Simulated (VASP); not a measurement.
# SrCd4Pt2 (P4_2/mnm) in VASP: further runs, part 2 of 4

VASP 6.6.1. Earlier steps stand in the parts before.

**3. Single point, r2SCAN**

This run uses another cell than the first one, of 21.93 Å³/atom.

The input, POSCAR:

```
SrCd4Pt2
1.0
    8.2805791000      0.0000000000      0.0000000000
    0.0000000000      8.2805791000      0.0000000000
    0.0000000000      0.0000000000      4.4772689100
Sr Cd Pt
2 8 4
Direct
    0.0000000000      0.0000000000      0.0000000000
    0.5000000000      0.5000000000      0.5000000000
    0.8422312611      0.4077808021      0.0000000000
    0.0922191979      0.3422312611      0.5000000000
    0.1577687389      0.5922191979      0.0000000000
    0.9077808021      0.6577687389      0.5000000000
    0.3422312611      0.0922191979      0.5000000000
    0.5922191979      0.1577687389      0.0000000000
    0.6577687389      0.9077808021      0.5000000000
    0.4077808021      0.8422312611      0.0000000000
    0.2823210221      0.2823210221      0.0000000000
    0.2176789779      0.7823210221      0.5000000000
    0.7176789779      0.7176789779      0.0000000000
    0.7823210221      0.2176789779      0.5000000000
```

The input, INCAR.step1:

```
PREC = Accurate ; ENCUT = 520
ISMEAR = -1 ; SIGMA = 0.1
LREAL = F ; LASPH = T
NELM = 60 ; NBANDS = 91
GGA = PE ; ALGO = Normal
EDIFF = 1E-4 ; LWAVE = T
LCHARG = F ; LUSENCCL = F
```

The input, INCAR.step2:

```
PREC = Accurate ; ENCUT = 520
EDIFF = 1E-6 ; ISMEAR = -1
SIGMA = 0.1 ; LREAL = F
LASPH = T ; NELM = 60
ALGO = Normal ; ISIF = 2
LWAVE = F ; LCHARG = T
METAGGA = R2SCAN ; LMIXTAU = T
LELF = T ; LVHAR = T
NBANDS = 91 ; ISTART = 1
LUSENCCL = F
```

The input, KPOINTS:

```
Automatic mesh
0
Gamma
  4 4 8
```

Potentials or basis: VASP PAW PBE potentials, release 64 (Sr_sv, Cd, Pt).

Launch:

```bash
cat potpaw_PBE.64/Sr_sv/POTCAR potpaw_PBE.64/Cd/POTCAR potpaw_PBE.64/Pt/POTCAR > POTCAR
cp INCAR.step1 INCAR
mpirun -np 1 vasp_std > vasp.out
cp INCAR.step2 INCAR
mpirun -np 1 vasp_std > vasp.out
```

Wall time 3.9 min (1 × NVIDIA H100 80GB with 1 thread of AMD EPYC 7R13 (Zen 3), shared host); peak memory 1.9 GiB.

The run converged. Its results:

* Free energy: -404.4025 eV
* Pressure: 0.7 GPa
* Largest force: 0.019 eV/Å
* Band gap on the k mesh: zero (bands 78 and 79 overlap by 1.61 eV)

Forces in eV/Å, atoms in the order of the input:
```
Sr   0.000  0.000  0.000
Sr   0.000  0.000  0.000
Cd   0.017  0.009  0.000
Cd  -0.009  0.017  0.000
Cd  -0.017 -0.009  0.000
Cd   0.009 -0.017  0.000
Cd   0.017 -0.009  0.000
Cd  -0.009 -0.017  0.000
Cd  -0.017  0.009  0.000
Cd   0.009  0.017  0.000
Pt   0.012  0.012  0.000
Pt  -0.012  0.012  0.000
Pt  -0.012 -0.012  0.000
Pt   0.012 -0.012  0.000
```

Stress tensor (GPa, compression positive):
```
0.70 0.00 0.00
0.00 0.70 0.00
0.00 0.00 0.61
```

Levels at points of the mesh, in eV from the Fermi level:
| k point | band 74 | band 75 | band 76 | band 77 | band 78 | band 79 | band 80 | band 81 | band 82 | band 83 |
| --- | --- | --- | --- | --- | --- | --- | --- | --- | --- | --- |
| (0.00, 0.00, 0.00) | -1.88 | -1.88 | -1.70 | 0.01 | 0.21 | 1.80 | 2.02 | 2.02 | 2.30 | 3.10 |
| (0.50, 0.00, 0.00) | -2.19 | -0.30 | -0.30 | 0.64 | 0.64 | 1.05 | 1.05 | 1.70 | 1.70 | 2.47 |
| (0.50, 0.50, 0.00) | -1.18 | -0.92 | -0.92 | 0.27 | 0.27 | 0.75 | 0.75 | 1.34 | 1.34 | 3.03 |
| (0.00, 0.00, 0.50) | -1.76 | -1.68 | -1.68 | -1.56 | -1.56 | -0.29 | -0.29 | 0.12 | 0.12 | 1.24 |
| (0.50, 0.00, 0.50) | -2.19 | -2.13 | -2.13 | -1.03 | -1.03 | -0.71 | -0.71 | 0.93 | 0.93 | 1.76 |
| (0.50, 0.50, 0.50) | -2.23 | -2.13 | -2.13 | -0.26 | -0.26 | -0.12 | -0.12 | 0.81 | 0.81 | 1.85 |

Caveat: the PAW data sets were made with another functional, which shifts forces and pressure a little; spin-orbit coupling is left out, which moves the levels of the heavy elements.

**4. Single point, r2SCAN**

This run uses another cell than the first one, of 22.37 Å³/atom.

The input, POSCAR:

```
SrCd4Pt2
1.0
    8.3354189700      0.0000000000      0.0000000000
    0.0000000000      8.3354189700      0.0000000000
    0.0000000000      0.0000000000      4.5069205600
Sr Cd Pt
2 8 4
Direct
    0.0000000000      0.0000000000      0.0000000000
    0.5000000000      0.5000000000      0.5000000000
    0.8410935356      0.4085759265      0.0000000000
    0.0914240735      0.3410935356      0.5000000000
    0.1589064644      0.5914240735      0.0000000000
    0.9085759265      0.6589064644      0.5000000000
    0.3410935356      0.0914240735      0.5000000000
    0.5914240735      0.1589064644      0.0000000000
    0.6589064644      0.9085759265      0.5000000000
    0.4085759265      0.8410935356      0.0000000000
    0.2818080581      0.2818080581      0.0000000000
    0.2181919419      0.7818080581      0.5000000000
    0.7181919419      0.7181919419      0.0000000000
    0.7818080581      0.2181919419      0.5000000000
```

The input, INCAR.step1:

```
SYSTEM = SrCd4Pt2
  PREC = Accurate
  ENCUT = 520
  ISMEAR = -1
  SIGMA = 0.1
  LREAL = .False.
  LASPH = .True.
  NELM = 100
  NBANDS = 91
  GGA = PE
  ALGO = Normal
  EDIFF = 1E-4
  LWAVE = .True.
  LCHARG = .False.
  LUSENCCL = .False.
```

The input, INCAR.step2:

```
SYSTEM = SrCd4Pt2
  PREC = Accurate
  ENCUT = 520
  EDIFF = 1E-6
  ISMEAR = -1
  SIGMA = 0.1
  LREAL = .False.
  LASPH = .True.
  NELM = 100
  ALGO = Normal
  ISIF = 2
  LWAVE = .False.
  LCHARG = .False.
  METAGGA = R2SCAN
  LMIXTAU = .True.
  NBANDS = 91
  ISTART = 1
  LUSENCCL = .False.
```

The input, KPOINTS:

```
Automatic mesh
0
Gamma
  4 4 8
  0 0 0
```

Potentials or basis: VASP PAW PBE potentials, release 64 (Sr_sv, Cd, Pt).

Launch:

```bash
cat potpaw_PBE.64/Sr_sv/POTCAR potpaw_PBE.64/Cd/POTCAR potpaw_PBE.64/Pt/POTCAR > POTCAR
cp INCAR.step1 INCAR
mpirun -np 1 vasp_std > vasp.out
cp INCAR.step2 INCAR
mpirun -np 1 vasp_std > vasp.out
```

OUTCAR:

```text
SYSTEM = SrCd4Pt2
   PREC = Accurate
   ENCUT = 520
   EDIFF = 1E-6
   ISMEAR = -1
   LREAL = .False.
   LASPH = .True.
   NELM = 100
   ISIF = 2
   METAGGA = R2SCAN
   ISTART = 1

 ion  position               nearest neighbor table
   1  0.000  0.000  0.000-  11 3.32  13 3.32  12 3.42  14 3.42  12 3.42  14 3.42   8 3.65  10 3.65
                             3 3.65   5 3.65   9 3.71   6 3.71   4 3.71   6 3.71   7 3.71   9 3.71
   2  0.500  0.500  0.500-  12 3.32  14 3.32  13 3.42  11 3.42  11 3.42  13 3.42   7 3.65   9 3.65
                             4 3.65   6 3.65   3 3.71  10 3.71   3 3.71   5 3.71   8 3.71  10 3.71
   3  0.841  0.409  0.000-  13 2.78  14 2.80  14 2.80   8 2.94   5 3.06   4 3.12   4 3.12   6 3.12
                             6 3.12   1 3.65   2 3.71   2 3.71
   4  0.091  0.341  0.500-  14 2.78  11 2.80  11 2.80   7 2.94   6 3.06   5 3.12   3 3.12   5 3.12
                             3 3.12   2 3.65   1 3.71   1 3.71
   5  0.159  0.591  0.000-  11 2.78  12 2.80  12 2.80  10 2.94   3 3.06   4 3.12   4 3.12   6 3.12
                             6 3.12   1 3.65   2 3.71   2 3.71
   6  0.909  0.659  0.500-  12 2.78  13 2.80  13 2.80   9 2.94   4 3.06   3 3.12   3 3.12   5 3.12
                             5 3.12   2 3.65   1 3.71   1 3.71
   7  0.341  0.091  0.500-  12 2.78  11 2.80  11 2.80   4 2.94   9 3.06  10 3.12   8 3.12  10 3.12
                             8 3.12   2 3.65   1 3.71   1 3.71
   8  0.591  0.159  0.000-  11 2.78  14 2.80  14 2.80   3 2.94  10 3.06   7 3.12   7 3.12   9 3.12
                             9 3.12   1 3.65   2 3.71   2 3.71
   9  0.659  0.909  0.500-  14 2.78  13 2.80  13 2.80   6 2.94   7 3.06  10 3.12   8 3.12  10 3.12
                             8 3.12   2 3.65   1 3.71   1 3.71
  10  0.409  0.841  0.000-  13 2.78  12 2.80  12 2.80   5 2.94   8 3.06   9 3.12   7 3.12   9 3.12
                             7 3.12   1 3.65   2 3.71   2 3.71
  11  0.282  0.282  0.000-   5 2.78   8 2.78   7 2.80   4 2.80   4 2.80   7 2.80   1 3.32   2 3.42
                             2 3.42
  12  0.218  0.782  0.500-   6 2.78   7 2.78   5 2.80  10 2.80   5 2.80  10 2.80   2 3.32   1 3.42
                             1 3.42
  13  0.718  0.718  0.000-   3 2.78  10 2.78   9 2.80   6 2.80   6 2.80   9 2.80   1 3.32   2 3.42
                             2 3.42
  14  0.782  0.218  0.500-   4 2.78   9 2.78   8 2.80   3 2.80   3 2.80   8 2.80   2 3.32   1 3.42
                             1 3.42

  LATTYP: Found a simple tetragonal cell.
 ALAT       =     8.3354189700
 C/A-ratio  =     0.5406951440

  Lattice vectors:

 A1 = (   8.3354189700,   0.0000000000,   0.0000000000)
 A2 = (   0.0000000000,   8.3354189700,   0.0000000000)
 A3 = (   0.0000000000,   0.0000000000,   4.5069205600)

Analysis of symmetry for initial positions (statically):
=====================================================================
 Subroutine PRICEL returns:
 Original cell was already a primitive cell.

 Routine SETGRP: Setting up the symmetry group for a
 simple tetragonal supercell.

 Subroutine GETGRP returns: Found 16 space group operations
 (whereof  8 operations were pure point group operations)
 out of a pool of 16 trial point group operations.

The static configuration has the point symmetry D_2h.
 The point group associated with its full space group is D_4h.

Analysis of symmetry for dynamics (positions and initial velocities):
=====================================================================
 Subroutine PRICEL returns:
 Original cell was already a primitive cell.

 Routine SETGRP: Setting up the symmetry group for a
[... 123 lines left out ...]
   ISTART =      1    job   : 0-new  1-cont  2-samecut
   ICHARG =      0    charge: 1-file 2-atom 10-const
   ISPIN  =      1    spin polarized calculation?
   LNONCOLLINEAR =      F non collinear calculations
   LSORBIT =      F    spin-orbit coupling
   LASPH  =      T    aspherical Exc in radial PAW
   ENCUT  =  520.0 eV  38.22 Ry    6.18 a.u.  15.50 15.50  8.38*2*pi/ulx,y,z
   NELM   =    100;   NELMIN=  2; NELMDL=  0     # of ELM steps
   EDIFF  = 0.1E-05   stopping-criterion for ELM
   LREAL  =      F    real-space projection
   EDIFFG = 0.1E-04   stopping-criterion for IOM
   NSW    =      0    number of steps for IOM
   IBRION =     -1    ionic relax: 0-MD 1-quasi-New 2-CG
   NFREE  =      0    steps in history (QN), initial steepest desc. (CG)
   ISIF   =      2    stress and relaxation
   ISYM   =      2    0-nonsym 1-usesym 2-fastsym
   POTIM  = 0.5000    time-step for ionic-motion
   TEBEG  =    0.0;   TEEND  =   0.0 temperature during run
   PSTRESS=    0.0 pullay stress
   NELECT =     156.0000    total number of electrons
   NUPDOWN=      -1.0000    fix difference up-down
   EMIN   =  10.00;   EMAX   =-10.00  energy-range for DOS
   EFERMI =   0.00;   METHOD = LEGACY
   ISMEAR =    -1;   SIGMA  =   0.10  broadening in eV -4-tet -1-fermi 0-gaus
   EFERMI_NEDOS =   21; number of points for ismear=-14 and -15
   IALGO  =     38    algorithm
   IMIX   =      4    mixing-type and parameters
     AMIX     =   0.40;   BMIX     =  1.00
     AMIX_MAG =   1.60;   BMIX_MAG =  1.00
  volume/ion in A,a.u.               =      22.37       150.94
  Fermi-wavevector in a.u.,A,eV,Ry     =   1.297791  2.452469 22.915770  1.684262
  Thomas-Fermi vector in A             =   2.429161
   LORBIT       =      0    0 simple, 1 ext, 2 COOP (PROOUT), +10 PAW based schemes
   METAGGA = R2SCAN    functional components
   LHFCALC =     F    Hartree Fock is set to
   AEXX    =    0.0000 exact exchange contribution
   IVDW    =     0    specifies the selected vdW correction
   LEPSILON=     F    determine dielectric tensor
   LRPA    =     F    only Hartree local field effects (RPA)
 non-spin polarized calculation
  energy-cutoff  :      520.00
  volume of cell :      313.14
 maximum number of plane-waves:      8509
 NGX is ok and might be reduce to    64
   NGX = 31   NGY = 31   NGZ = 17

 number of electron     156.0000018 magnetization

 Free energy of the ion-electron system (eV)
  ---------------------------------------------------
  ext. energy  EPLUGINS =         0.00000000
  ---------------------------------------------------
  free energy    TOTEN  =      -404.39693734 eV

  energy without entropy =     -404.23515929  energy(sigma->0) =     -404.31604832

 E-fermi :   3.9679     XC(G=0): -11.5313

 val. band max:        3.9437182096   @ k =   0.0000   0.0000   0.2500
 cond. band min:       3.9758943170   @ k =   0.2500   0.2500   0.2500
 fundamental gap:      0.0321761074
 Fermi energy:         3.9679276954

 k-point     1 :       0.0000    0.0000    0.0000
  band No.  band energies     occupation
      1     -32.9915      2.00000
      2     -32.9911      2.00000
      3     -14.4136      2.00000
      4     -14.4136      2.00000
      5     -14.3853      2.00000
      6     -14.3833      2.00000
[... 2221 lines left out ...]
     89       6.9356      0.00000
     90       6.9356      0.00000

 [... further k-points ...]

 [bands above 90 left out]

------------------------ aborting loop because EDIFF is reached ----------------------------------------

  FORCE on cell =-STRESS in cart. coord.  units (eV):
  Direction    XX          YY          ZZ          XY          YZ          ZX
  --------------------------------------------------------------------------------------
  -------------------------------------------------------------------------------------
  Total       -1.5531007     -1.5531007     -2.3320834     -0.0000000      0.0000000      0.0000000
  in kB       -7.9464917     -7.9464917    -11.9321825     -0.0000000      0.0000000      0.0000000
  external PRESSURE =      -9.2750553 kB  Pullay stress =       0.0000000 kB

 VOLUME and BASIS-vectors are now :
 -----------------------------------------------------------------------------
  energy-cutoff  :      520.00
  volume of cell :      313.14
      direct lattice vectors                 reciprocal lattice vectors
     8.335418970  0.000000000  0.000000000     0.119969974  0.000000000  0.000000000
     0.000000000  8.335418970  0.000000000     0.000000000  0.119969974  0.000000000
     0.000000000  0.000000000  4.506920560     0.000000000  0.000000000  0.221880991

 POSITION                                       TOTAL-FORCE (eV/Angst)
 -----------------------------------------------------------------------------------
      0.00000      0.00000      0.00000         0.000000     -0.000000      0.000000
      4.16771      4.16771      2.25346         0.000000     -0.000000      0.000000
      7.01087      3.40565      0.00000         0.009962     -0.005452     -0.000000
      0.76206      2.84316      2.25346         0.005452      0.009962      0.000000
      1.32455      4.92977      0.00000        -0.009962      0.005452      0.000000
      7.57336      5.49226      2.25346        -0.005452     -0.009962     -0.000000
      2.84316      0.76206      2.25346         0.009962      0.005452     -0.000000
      4.92977      1.32455      0.00000         0.005452     -0.009962      0.000000
      5.49226      7.57336      2.25346        -0.009962     -0.005452      0.000000
      3.40565      7.01087      0.00000        -0.005452      0.009962     -0.000000
      2.34899      2.34899      0.00000         0.002137      0.002137     -0.000000
      1.81872      6.51670      2.25346        -0.002137      0.002137      0.000000
      5.98643      5.98643      0.00000        -0.002137     -0.002137      0.000000
      6.51670      1.81872      2.25346         0.002137     -0.002137      0.000000
 -----------------------------------------------------------------------------------
    total drift:                                0.000000      0.000000     -0.000000

  FREE ENERGIE OF THE ION-ELECTRON SYSTEM (eV)
  ---------------------------------------------------
  free  energy   TOTEN  =      -404.3969373433 eV

  energy  without entropy=     -404.2351592909  energy(sigma->0) =     -404.31604832
```

It took 4.4 min on 1 × NVIDIA H100 80GB with 1 thread of AMD EPYC 7R13 (Zen 3), shared host; peak memory 1.9 GiB.

Results:

```yaml
Free_energy: -404.3969 eV
Pressure: -0.9 GPa
Largest_force: 0.011 eV/Å
Band_gap_on_the_k_mesh: zero (bands 78 and 79 overlap by 1.57 eV)
```

Forces in eV/Å, atoms in the order of the input:
```
Sr   0.000  0.000  0.000
Sr   0.000  0.000  0.000
Cd   0.010 -0.005  0.000
Cd   0.005  0.010  0.000
Cd  -0.010  0.005  0.000
Cd  -0.005 -0.010  0.000
Cd   0.010  0.005  0.000
Cd   0.005 -0.010  0.000
Cd  -0.010 -0.005  0.000
Cd  -0.005  0.010  0.000
Pt   0.002  0.002  0.000
Pt  -0.002  0.002  0.000
Pt  -0.002 -0.002  0.000
Pt   0.002 -0.002  0.000
```

Levels at points of the mesh, in eV from the Fermi level:
```
           k point  band 74  band 75  band 76  band 77  band 78  band 79  band 80  band 81  band 82  band 83
(0.00, 0.00, 0.00)    -1.86    -1.86    -1.70     0.01     0.23     1.81     2.01     2.01     2.31     3.05
(0.50, 0.00, 0.00)    -2.16    -0.30    -0.30     0.61     0.61     1.05     1.05     1.68     1.68     2.45
(0.50, 0.50, 0.00)    -1.17    -0.91    -0.91     0.26     0.26     0.72     0.72     1.34     1.34     2.99
(0.00, 0.00, 0.50)    -1.74    -1.65    -1.65    -1.53    -1.53    -0.26    -0.26     0.11     0.11     1.20
(0.50, 0.00, 0.50)    -2.16    -2.11    -2.11    -1.01    -1.01    -0.68    -0.68     0.92     0.92     1.73
(0.50, 0.50, 0.50)    -2.20    -2.10    -2.10    -0.24    -0.24    -0.09    -0.09     0.81     0.81     1.83
```

Caveat: the PAW data sets were made with another functional, which shifts forces and pressure a little; spin-orbit coupling is left out, which moves the levels of the heavy elements.

[end of part 2 of 4]

The gap in the log of VASP goes by the Fermi energy; the results here count the filled bands.